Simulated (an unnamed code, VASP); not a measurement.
# Cross-check of AlAs between VASP and the unnamed code

One calculation is typed for both programs; each brings its own data sets. How far apart do they land? Of the first pair: The structure shown is the end of the unnamed-code relaxation below.

Method: plane waves, with VASP 6.6.1 beside it; PBE, in the unnamed code.

**1. The starting structure**

The structure is trigonal, space group R3m (No. 160). The conventional cell has a = 4.091 Å, b = 4.091 Å, c = 9.874 Å, α = 90.00°, β = 90.00°, γ = 120.00°. Nearest to Al lie 4 As at 2.48 to 2.50 Å. As has 4 Al at 2.48 to 2.50 Å nearest. Farther neighbours are not listed.

**2. The unnamed code: relaxation, PBE**

The unnamed code runs on its PAW soft_1 files.

This run makes the geometry at which the two programs are then compared.

input.yaml reads:

```yaml
crystal:
  lattice:
    - [-0.0190934619, 2.8735660117, 2.8735660117]
    - [2.8735660117, -0.0190934619, 2.8735660117]
    - [2.8735660117, 2.8735660117, -0.0190934619]
  atoms:
    - { symbol: Al, position: [0.0, 0.0, 0.0] }
    - { symbol: As, position: [0.75, 0.75, 0.75] }
  conventional_axes: [[-1, 1, 0], [0, -1, 1], [1, 1, 1]]
kpoints:
  mp_grid: { grid: [12, 12, 12] }
hamiltonian:
  xc: pbe
  pseudopotentials: { kind: paw, paw: { folder: soft_1 } }
scf:
  occupations: { method: fixed }
output:
  forces: true
  stress: true
  eigenvalues: true
relax:
  adjacent_minimum: "off"
  f_tol: 0.001
  max_steps: 60
  cell: { stress_tol: 0.01, fix: [a, b, gamma] }
```

On the command line:

```bash
$ dft run input.yaml --threads 4 --pin off --max-ram 10240MiB --backend cpu --events-out ev --progress --plain --runs-dir out
```

Numbers of over 12 decimals in the logs are rounded to 6 here.

Log:

```text
Engine: dft, x86_64-unknown-linux-gnu
Pseudopotentials: kind: paw
Pseudopotential: Al, paw, valence charge 3, recommended cutoff 420 eV (normal), soft_1/Al.paw
Pseudopotential: As, paw, valence charge 15, recommended cutoff 420 eV (normal), soft_1/As.paw
Functional definition: PBE
  parameter kappa = 0.804
  parameter beta = 0.066725
  exchange = pbe_x(kappa = kappa, mu = beta*pi^2/3)
  correlation = pbe_c(beta = beta)
Crystal: 2 atoms, lattice volume = 47.929 Å³
Basis set: ecut = 420 eV, 941 PW (Γ), exchange–correlation on 60×60×60 points (8 copies of the dense FFT grid, shifted against one another)
Bands: 13, of which v1, the nominal top of the filled ones, is band 9 counted from 1 (8 counted from 0)
Symmetry: 6 space group operations
Space group: R3m (ITA 160), of the structure as read, at distance tolerance 3.6e-5 Å
k-points: 189 of 1728 (time reversal used)
Non-local potential: Al, projectors of the file, l = 0: 2, l = 1: 2, l = 2: 1
Non-local potential: As, projectors of the file, l = 0: 2, l = 1: 2, l = 2: 3, l = 3: 1
PAW form: soft (Blöchl's): semilocal exchange-correlation on the pseudo side does not see the compensation charge
PAW one-centre angular grid: Al, 110 points (default); XC on 64 Gauss nodes
PAW one-centre angular grid: As, 590 points (default); XC on 64 Gauss nodes
Initial density: superposition of atomic densities (chi_scale 0.1, normalization cell, long waves kept (reshape's long-wave potential 0.00 eV rms))
Initial wavefunctions: pseudopotential atomic-orbital guess
Functional: x = pbe(κ = 0.804, μ = 0.219515), c = pbe(β = 0.066725)
SCF iter   1: F=—  HF=-5394.733765 eV  |F-HF|=—  |Δ(HF+E_count)|=         —  Δρ=3.43e-2  dr2=6.45e-1  ethr=3.10e-3  ⟨swp⟩=4.6  Hψ=12635  notcnv=0  defer=330
preconditioner: auto → none  [insulator: Δε(μ)=1.745 eV  Ē_g=9.802 eV  n_scr=14 (ndim 8)  ℏωp=15.2 eV  f_vac=0.000  ε∞_Penn≈3.4]
SCF iter   2: F=—  HF=-5394.628797 eV  |F-HF|=—  |Δ(HF+E_count)|=   1.05e-1  Δρ=1.59e-2  dr2=9.06e-2  ethr=3.10e-3  ⟨swp⟩=2.1  Hψ=4448  notcnv=0  defer=334
SCF iter   3: F=—  HF=-5394.621877 eV  |F-HF|=—  |Δ(HF+E_count)|=   6.92e-3  Δρ=4.27e-3  dr2=1.03e-2  ethr=5.03e-4  ⟨swp⟩=3.0  Hψ=4571  notcnv=0  defer=343
SCF iter   4: F=—  HF=-5394.619198 eV  |F-HF|=—  |Δ(HF+E_count)|=   2.68e-3  Δρ=7.49e-4  dr2=1.41e-4  ethr=5.73e-5  ⟨swp⟩=2.0  Hψ=4544  notcnv=0  defer=370
SCF iter   5: F=—  HF=-5394.619245 eV  |F-HF|=—  |Δ(HF+E_count)|=   4.66e-5  Δρ=2.02e-4  dr2=7.85e-6  ethr=7.84e-7  ⟨swp⟩=2.4  Hψ=3466  notcnv=0  defer=371
SCF iter   6: F=—  HF=-5394.619241 eV  |F-HF|=—  |Δ(HF+E_count)|=   4.10e-6  Δρ=2.14e-5  dr2=1.17e-7  ethr=4.36e-8  ⟨swp⟩=2.1  Hψ=3076  notcnv=0
SCF iter   7: F=-5394.619241 eV  HF=-5394.619241 eV  |F-HF|=1.68e-10  |Δ(HF+E_count)|=   1.82e-7  Δρ=1.83e-6  dr2=2.06e-9  ethr=5.56e-10  ⟨swp⟩=6.1  Hψ=13350  notcnv=0
SCF 1 converged in 7 iterations: F = -5394.619241 eV  dr2 = 2.06e-9
  greatest PAW one-centre occupation: 0.999 electrons in one spin orbital (limit 2), on the As atom at site 1 (counted from 0), in its partial waves of l = 2
relax step   1: F+E_penalty+E_count = -5394.61924121 eV  Δ(F+E_penalty+E_count) = +0.000e0 eV  max|allowed force component| = 4.384e-2 eV/Å  Δτ_max = 0.0000 Å  P = -1.264 GPa  Ω = 47.929 Å³  fix = [a, b, gamma]  reactions: a -1.710, b -1.710 GPa  (7 SCF iters, dr2 threshold 1.00e-7 eV, accepted)
[...]
relax step   2: F+E_penalty+E_count = -5394.62002572 eV  Δ(F+E_penalty+E_count) = -7.845e-4 eV  max|allowed force component| = 3.962e-3 eV/Å  Δτ_max = 0.0076 Å  P = -0.920 GPa  Ω = 47.659 Å³  energy of the carried Pulay correction = +3.277e-5 eV  fix = [a, b, gamma]  reactions: a -1.430, b -1.430 GPa  (4 SCF iters, dr2 threshold 2.00e-7 eV, accepted)
[...]
relax step   3: F+E_penalty+E_count = -5394.62003963 eV  Δ(F+E_penalty+E_count) = -1.390e-5 eV  max|allowed force component| = 6.846e-4 eV/Å  Δτ_max = 0.0009 Å  P = -0.974 GPa  Ω = 47.700 Å³  energy of the carried Pulay correction = +2.779e-5 eV  fix = [a, b, gamma]  reactions: a -1.466, b -1.466 GPa  (3 SCF iters, dr2 threshold 2.39e-8 eV, accepted)
[...]
relax step   4: F+E_penalty+E_count = -5394.62003951 eV  Δ(F+E_penalty+E_count) = +1.195e-7 eV  max|allowed force component| = 2.414e-4 eV/Å  Δτ_max = 0.0000 Å  P = -0.977 GPa  Ω = 47.702 Å³  energy of the carried Pulay correction = +2.752e-5 eV  fix = [a, b, gamma]  reactions: a -1.467, b -1.467 GPa  (4 SCF iters, dr2 threshold 3.28e-10 eV, accepted)
[...]
relax step   5: F+E_penalty+E_count = -5394.62001319 eV  Δ(F+E_penalty+E_count) = +2.632e-5 eV  max|allowed force component| = 2.390e-4 eV/Å  Δτ_max = 0.0000 Å  P = -0.978 GPa  Ω = 47.702 Å³  fix = [a, b, gamma]  reactions: a -1.467, b -1.467 GPa  stress off target by 1.31e-3 GPa on what of the cell is left free  SCF on the basis re-selected at this cell (its energy is not comparable with the rows above)  (5 SCF iters)
basis re-selected at this cell: Δ(F+E_penalty+E_count) = +2.632e-5 eV, ΔP = -0.001 GPa vs the last step (what re-selecting the basis moved, of the pressure what is left beyond the Pulay correction that the steps carried, after the strain that the cell walked since its last selection, with what the two solves' SCF thresholds leave and, on support functions, any second-order correction that the steps lacked; it is no m [...]
SCF converged after 5 iterations
Free energy (F): -5394.620013 eV
Harris-Foulkes:  -5394.620013 eV  (|F-HF|=1.82e-12)
Internal energy: -5394.620013 eV  (E = F + TS)
E sigma→0 (E₀):  -5394.620013 eV
Fermi energy:    5.652782 eV
--- Per-component energies (eV) ---
  E_band       = -279.630842
  E_kinetic    = 119.527944
  E_local      = -2418.968809  (includes V_loc(G=0)·N_el)
  E_nonlocal   = -383.315863
  E_hartree    = 1310.756725
  E_xc         = -107.683161
  E_vxc        = -102.380491  (∫ρ·V_xc dr)
  E_paw        = -2482.963451  (= ΣΔE_a)
  E_vpaw       = -116.007064  (= ΣTr[D̂ρ^β])
  E_aug_tail   = -0.000005  (compensation charges beyond the density's cutoff)
  E_ewald      = -1431.973394
  E_smearing   = -0.000000  (= −TS)
  E_closure    = 0.000000  (closes the sum)
  Σ components = -5394.620013   (vs F -5394.620013, Δ=0.00e0)
--- Forces (eV/Å), atoms counted from 1 ---
  atom   1  Al     0.00023903     0.00023903     0.00023903
  atom   2  As    -0.00023905    -0.00023905    -0.00023905
  max |Σ_I F_I| component: 1.97e-8 eV/Å
--- Stress (GPa, compression-positive) ---
       -0.977674       0.489493       0.489493
        0.489493      -0.977674       0.489493
        0.489493       0.489493      -0.977674
  P = ⅓ Tr σ = -0.9777 GPa (-9.777 kbar)
--- Band table (eV; the first three rows and the last of 189) ---
  k-point 0: bands = [... 5 lower, -6.0058, 5.5459, 5.5459, 5.6528, 7.2358, 9.7458, 9.7458, 9.9125]
  k-point 1: bands = [... 5 lower, -5.9424, 4.7609, 5.4769, 5.5692, 7.8142, 9.8532, 9.8755, 10.0250]
  k-point 2: bands = [... 5 lower, -5.7582, 3.4917, 5.3074, 5.3899, 8.1672, 10.1657, 10.2835, 10.5428]
  k-point 188: bands = [... 5 lower, -4.6634, 0.2720, 4.7306, 4.7306, 7.4243, 10.1639, 10.1639, 13.1622]
--- Relaxed structure (4 steps of the walk, 4 accepted, 1 SCFs on fresh bases) ---
  F+E_penalty+E_count = -5394.62001319 eV   max|allowed force component| = 2.390e-4 eV/Å   (the final SCF, on the basis selected at the relaxed cell)
  cell:  # Å, volume = 47.7021 Å³
    - [-0.028142, 2.864518, 2.864518]
    - [2.864518, -0.028142, 2.864518]
    - [2.864518, 2.864518, -0.028142]
  atoms:
    - { symbol: Al, position: [0.000676391, 0.000676391, 0.000676391] }
    - { symbol: As, position: [0.749324, 0.749324, 0.749324] }
```

Elapsed: 10 s, on 4 threads of Intel Xeon Platinum 8375C at 2.90GHz (Ice Lake), shared host; peak memory 0.52 GiB.

Reading the cycles: dr2 is the Hartree energy of the density residual (eV), the measure of convergence; HF is the Harris–Foulkes estimate of the energy, which meets the free energy F at convergence.

**3. VASP: single point, PBE**

The same cell, functional and mesh now go to VASP, with its own data sets.

Lines of VASP's logs that name or quote its potential files are left out.

INCAR reads:

```
SYSTEM = AlAs
PREC = Accurate
ENCUT = 500
EDIFF = 1E-06
NELM = 120
ISMEAR = 0
SIGMA = 0.01
LREAL = .FALSE.
ALGO = Normal
GGA = PE
NBANDS = 10
LORBIT = 11
LWAVE = .FALSE.
LCHARG = .FALSE.
ISIF = 2
LASPH = .TRUE.
GGA_COMPAT = .FALSE.
EFERMI = MIDGAP
KPAR = 2
```

POSCAR reads:

```
AlAs
1.0
   -0.0281417614      2.8645177122      2.8645177122
    2.8645177122     -0.0281417614      2.8645177122
    2.8645177122      2.8645177122     -0.0281417614
Al As
1 1
Direct
    0.0006763910      0.0006763910      0.0006763910
    0.7493236090      0.7493236090      0.7493236090
```

KPOINTS reads:

```
Automatic mesh
0
Gamma
12 12 12
0 0 0
```

Potentials, in the order of the species: Al and As (PBE family, release 64).

On the command line:

```bash
$ mpirun -np 2 vasp_std
```

Log:

```text
[banner, memory and clock lines left out]
running    2 mpi-ranks, on    1 nodes
 distrk:  each k-point on    1 cores,    2 groups
 distr:  one band on    1 cores,    1 groups

 POSCAR found type information on POSCAR AlAs
 POSCAR found :  2 types and       2 ions
 LDA part: xc-table for (Slater+PW92), standard interpolation
 POSCAR, INCAR and KPOINTS ok, starting setup
 FFT: planning ... GRIDC
 FFT: planning ... GRID_SOFT
 FFT: planning ... GRID
 WAVECAR not read
 entering main loop
       N       E                     dE             d eps       ncg     rms          rms(c)
DAV:   1     0.132495981134E+02    0.13250E+02   -0.28851E+03  3788   0.574E+02
DAV:   2    -0.865611010827E+01   -0.21906E+02   -0.21031E+02  4878   0.874E+01
DAV:   3    -0.959009779871E+01   -0.93399E+00   -0.93249E+00  4662   0.187E+01
DAV:   4    -0.959754749174E+01   -0.74497E-02   -0.74491E-02  4514   0.196E+00
DAV:   5    -0.959767281928E+01   -0.12533E-03   -0.12533E-03  4504   0.248E-01    0.308E+00
DAV:   6    -0.941408088450E+01    0.18359E+00   -0.36398E-01  4046   0.230E+00    0.178E+00
DAV:   7    -0.938511227088E+01    0.28969E-01   -0.16230E-01  4398   0.168E+00    0.666E-01
DAV:   8    -0.938571216800E+01   -0.59990E-03   -0.11341E-02  4060   0.527E-01    0.111E-01
DAV:   9    -0.938583172784E+01   -0.11956E-03   -0.42996E-04  4492   0.126E-01    0.648E-02
DAV:  10    -0.938598174806E+01   -0.15002E-03   -0.22557E-04  4192   0.856E-02    0.956E-03
DAV:  11    -0.938598342113E+01   -0.16731E-05   -0.25390E-05  4682   0.211E-02    0.655E-03
DAV:  12    -0.938598349963E+01   -0.78497E-07   -0.17051E-06  4096   0.752E-03
   1 F= -.93859835E+01 E0= -.93859835E+01  d E =0.000000E+00
```

Parts of OUTCAR (step 3):

```text
ion  position               nearest neighbor table
   1  0.001  0.001  0.001-   2 2.48   2 2.50   2 2.50   2 2.50
   2  0.749  0.749  0.749-   1 2.48   1 2.50   1 2.50   1 2.50

  LATTYP: Found a trigonal (rhomboedric) cell.
 ALAT       =     4.0511375447
 COS(alpha) =     0.4901520881

 Subroutine GETGRP returns: Found  6 space group operations
 (whereof  6 operations were pure point group operations)

The static configuration has the point symmetry C_3v.

 Found    189 irreducible k-points:

   k-points           NKPTS =    189   k-points in BZ     NKDIM =    189   number of bands    NBANDS=     10

   dimension x,y,z NGX =    30 NGY =   30 NGZ =   30
   dimension x,y,z NGXF=    60 NGYF=   60 NGZF=   60

   ENCUT  =  500.0 eV  36.75 Ry    6.06 a.u.   7.39  7.39  7.39*2*pi/ulx,y,z

   NELECT =       8.0000    total number of electrons

 k-points in reciprocal lattice and weights: Automatic mesh
   0.00000000  0.00000000  0.00000000       0.001
   0.08333333 -0.00000000 -0.00000000       0.003
   0.16666667 -0.00000000 -0.00000000       0.003
   0.25000000  0.00000000  0.00000000       0.003
   0.33333333 -0.00000000 -0.00000000       0.003
   0.41666667  0.00000000  0.00000000       0.003
   0.50000000  0.00000000  0.00000000       0.002
   0.08333333  0.08333333 -0.00000000       0.003
   0.16666667  0.08333333 -0.00000000       0.007
[...]
-0.41666667  0.50000000  0.41666667       0.003
   0.50000000  0.50000000  0.50000000       0.001

 average (electrostatic) potential at core
       1 -76.6810       2 -50.0140

 E-fermi :   4.2612

 k-point     1 :       0.0000    0.0000    0.0000
  band No.  band energies     occupation
      1      -8.1210      2.00000
      2       3.4331      2.00000
      3       3.4331      2.00000
      4       3.5402      2.00000
      5       5.1260      0.00000
      6       7.6189      0.00000
      7       7.6189      0.00000
      8       7.7854      0.00000
      9      12.0750      0.00000
    ...

 k-point     2 :       0.0833   -0.0000   -0.0000
  band No.  band energies     occupation
      1      -8.0574      2.00000
      2       2.6467      2.00000
      3       3.3636      2.00000
      4       3.4561      2.00000
      5       5.7034      0.00000
      6       7.7283      0.00000
      7       7.7490      0.00000
      8       7.8983      0.00000
      9      12.0429      0.00000
    ...

 k-point     3 :       0.1667   -0.0000   -0.0000
  band No.  band energies     occupation
      1      -7.8727      2.00000
      2       1.3750      2.00000
      3       3.1931      2.00000
      4       3.2757      2.00000
      5       6.0513      0.00000
      6       8.0402      0.00000
      7       8.1581      0.00000
      8       8.4242      0.00000
      9      11.6102      0.00000
    ...

  Total       -0.2432519     -0.2432519     -0.2432519      0.1463028      0.1463028      0.1463028
  in kB       -8.1701372     -8.1701372     -8.1701372      4.9138935      4.9138935      4.9138935
  external PRESSURE =      -8.1701372 kB  Pullay stress =       0.0000000 kB

  energy-cutoff  :      500.00
  volume of cell :       47.70
      direct lattice vectors                 reciprocal lattice vectors
    -0.028141761  2.864517712  2.864517712    -0.171998058  0.173704576  0.173704576
     2.864517712 -0.028141761  2.864517712     0.173704576 -0.171998058  0.173704576
     2.864517712  2.864517712 -0.028141761     0.173704576  0.173704576 -0.171998058

 POSITION                                       TOTAL-FORCE (eV/Angst)
 -----------------------------------------------------------------------------------
      0.00386      0.00386      0.00386         0.000846      0.000846      0.000846
      4.27181      4.27181      4.27181        -0.000846     -0.000846     -0.000846
 -----------------------------------------------------------------------------------
    total drift:                               -0.000051     -0.000051     -0.000051

  FREE ENERGIE OF THE ION-ELECTRON SYSTEM (eV)
  ---------------------------------------------------
  free  energy   TOTEN  =        -9.3859834996 eV

  energy  without entropy=       -9.3859834996  energy(sigma->0) =       -9.38598350

 total charge
# of ion       s       p       d       tot
------------------------------------------
    1        0.404   0.350   0.000   0.754
    2        1.195   1.646   0.023   2.864
--------------------------------------------------
tot          1.599   1.996   0.023   3.618

[... 3 further parts left out ...]
```

The run ends at a pressure of -0.82 GPa, with forces up to 0.0015 eV/Å.

**4. Side by side**

Known differences besides the potentials themselves: fixed occupations in the unnamed code, narrow Gaussian smearing in VASP; the data sets hold 18 valence electrons in the unnamed code (on its PAW soft_1 files) and 8 in VASP; the cutoff is 420 eV in the unnamed code and 500 eV in VASP; the unnamed code's pressure holds a Pulay correction, VASP's none. Total energies have different zeros and are not compared.

Both answers:

| quantity | unnamed code | VASP | difference |
| --- | --- | --- | --- |
| pressure (GPa) | -0.98 | -0.82 | -0.16 |
| gap on the k mesh (eV) | 1.451 | 1.442 | +0.009 |

A gap on the mesh is an upper bound, since the band edges may lie between its points.

**5. The unnamed code: zone-centre phonons, PBE, pair 2**

Second derivatives magnify differences that forces hide, and they need a tight electronic threshold. The cell compared in this pair holds 46.98 Å³, against 47.70 Å³ for the pair before.

The cell is taken from a series of runs on this material, whose earlier steps may have relaxed, scaled, displaced or heated it; both programs get it as it stands.

input.yaml, the sections that differ from step 2:

```yaml
crystal:
  lattice:
    - [0.0, 2.8640192808, 2.8640192808]
    - [2.8640192808, 0.0, 2.8640192808]
    - [2.8640192808, 2.8640192808, 0.0]
  atoms:
    - { symbol: Al, position: [0.0, 0.0, 0.0] }
    - { symbol: As, position: [0.75, 0.75, 0.75] }
output:
  eigenvalues: true
phonons:
  method: dfpt
  dielectric: true
  rigid_motions: translations
# kpoints, hamiltonian, scf: as in step 2
# relax: removed
```

On the command line:

```bash
$ dft run input.yaml --threads 4 --pin off --max-ram 10240MiB --backend cpu --events-out ev --progress --plain --runs-dir out
```

Log:

```text
[...]
Crystal: 2 atoms, lattice volume = 46.985 Å³
Basis set: ecut = 420 eV, 941 PW (Γ), exchange–correlation on 60×60×60 points (8 copies of the dense FFT grid, shifted against one another)
Bands: 13, of which v1, the nominal top of the filled ones, is band 9 counted from 1 (8 counted from 0)
Symmetry: 24 space group operations
k-points: 280 of 1728 (irreducible under 4 space group operations, time reversal used)
[...]
optical modes at Γ + LO–TO along q̂ = [1.0000, 0.0000, 0.0000]:
      ω (cm⁻¹)  modes    IR ((D/Å)²/amu)
[...]
optical modes at Γ + LO–TO along q̂ = [0.0000, 1.0000, 0.0000]:
      ω (cm⁻¹)  modes    IR ((D/Å)²/amu)
        345.39      2            10.8725
        381.17      1             5.4363
  optical modes at Γ + LO–TO along q̂ = [0.0000, 0.0000, 1.0000]:
      ω (cm⁻¹)  modes    IR ((D/Å)²/amu)
        345.39      2            10.8725
        381.17      1             5.4363
[key lines of the parts left out:]
SCF converged after 8 iterations
Free energy (F): -5394.624367 eV
Fermi energy:    5.736436 eV
```

It took 27 s on 4 threads of Intel Xeon Platinum 8375C at 2.90GHz (Ice Lake), shared host; peak memory 0.92 GiB.

[end of part 1 of 2]

[Lines on the potential files, build, host, timing and source positions are cut from VASP's logs without a mark.]

[Logs are printed without paths, hosts, clocks, repeated set-up lines and the standing remarks that a program may print on its own settings, such as how far it seeks lower states.]

[Hosts, paths, dates, database ids (printed as entryN), source tags and the programs' standing remarks are cut or masked in the printed files.]

[VASP runs that did not converge can be left out without a line of their own.]
